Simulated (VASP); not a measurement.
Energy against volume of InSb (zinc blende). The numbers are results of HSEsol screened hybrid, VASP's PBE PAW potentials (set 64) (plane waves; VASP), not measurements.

```
V (Å³/atom)  E (eV/atom)
-----------  -----------
33.201          -4.50153
34.295          -4.50053
35.390          -4.48959
36.484          -4.47071
37.579          -4.44562
```

Q: Fit a third-order Birch-Murnaghan equation of state.

A: 
```
Quantity                                         Result
---------------------------------------  --------------
volume per atom                          33.64 Å^3/atom
bulk modulus                                   51.1 GPa
pressure derivative of the bulk modulus            5.97
lattice constant a                             645.6 pm
```

Measured: bulk modulus 46.1 GPa at 0 K (computed value off by +10.9 %), as given by Daniel Mejia-Rodriguez et al., Physical Review B (2018), arXiv:1807.09216 [0 K value with the zero-point phonon effect removed]; a 6.468 Å at 0 K (computed value off by -0.2 %), as given by Daniel Mejia-Rodriguez et al., Physical Review B (2018), arXiv:1807.09216 [static lattice: zero-point anharmonic expansion removed].

Only one of the five volumes lies below the fitted minimum, so the bulk modulus and above all its pressure derivative are less certain than the lattice constant, and the bulk modulus's difference from measurement can't be put down to the functional alone. The k-mesh was a Γ-centred 6×6×6 one.

The compound is InSb in the zinc blende structure. It was relaxed first. The cell's shape comes from a PBE relaxation.
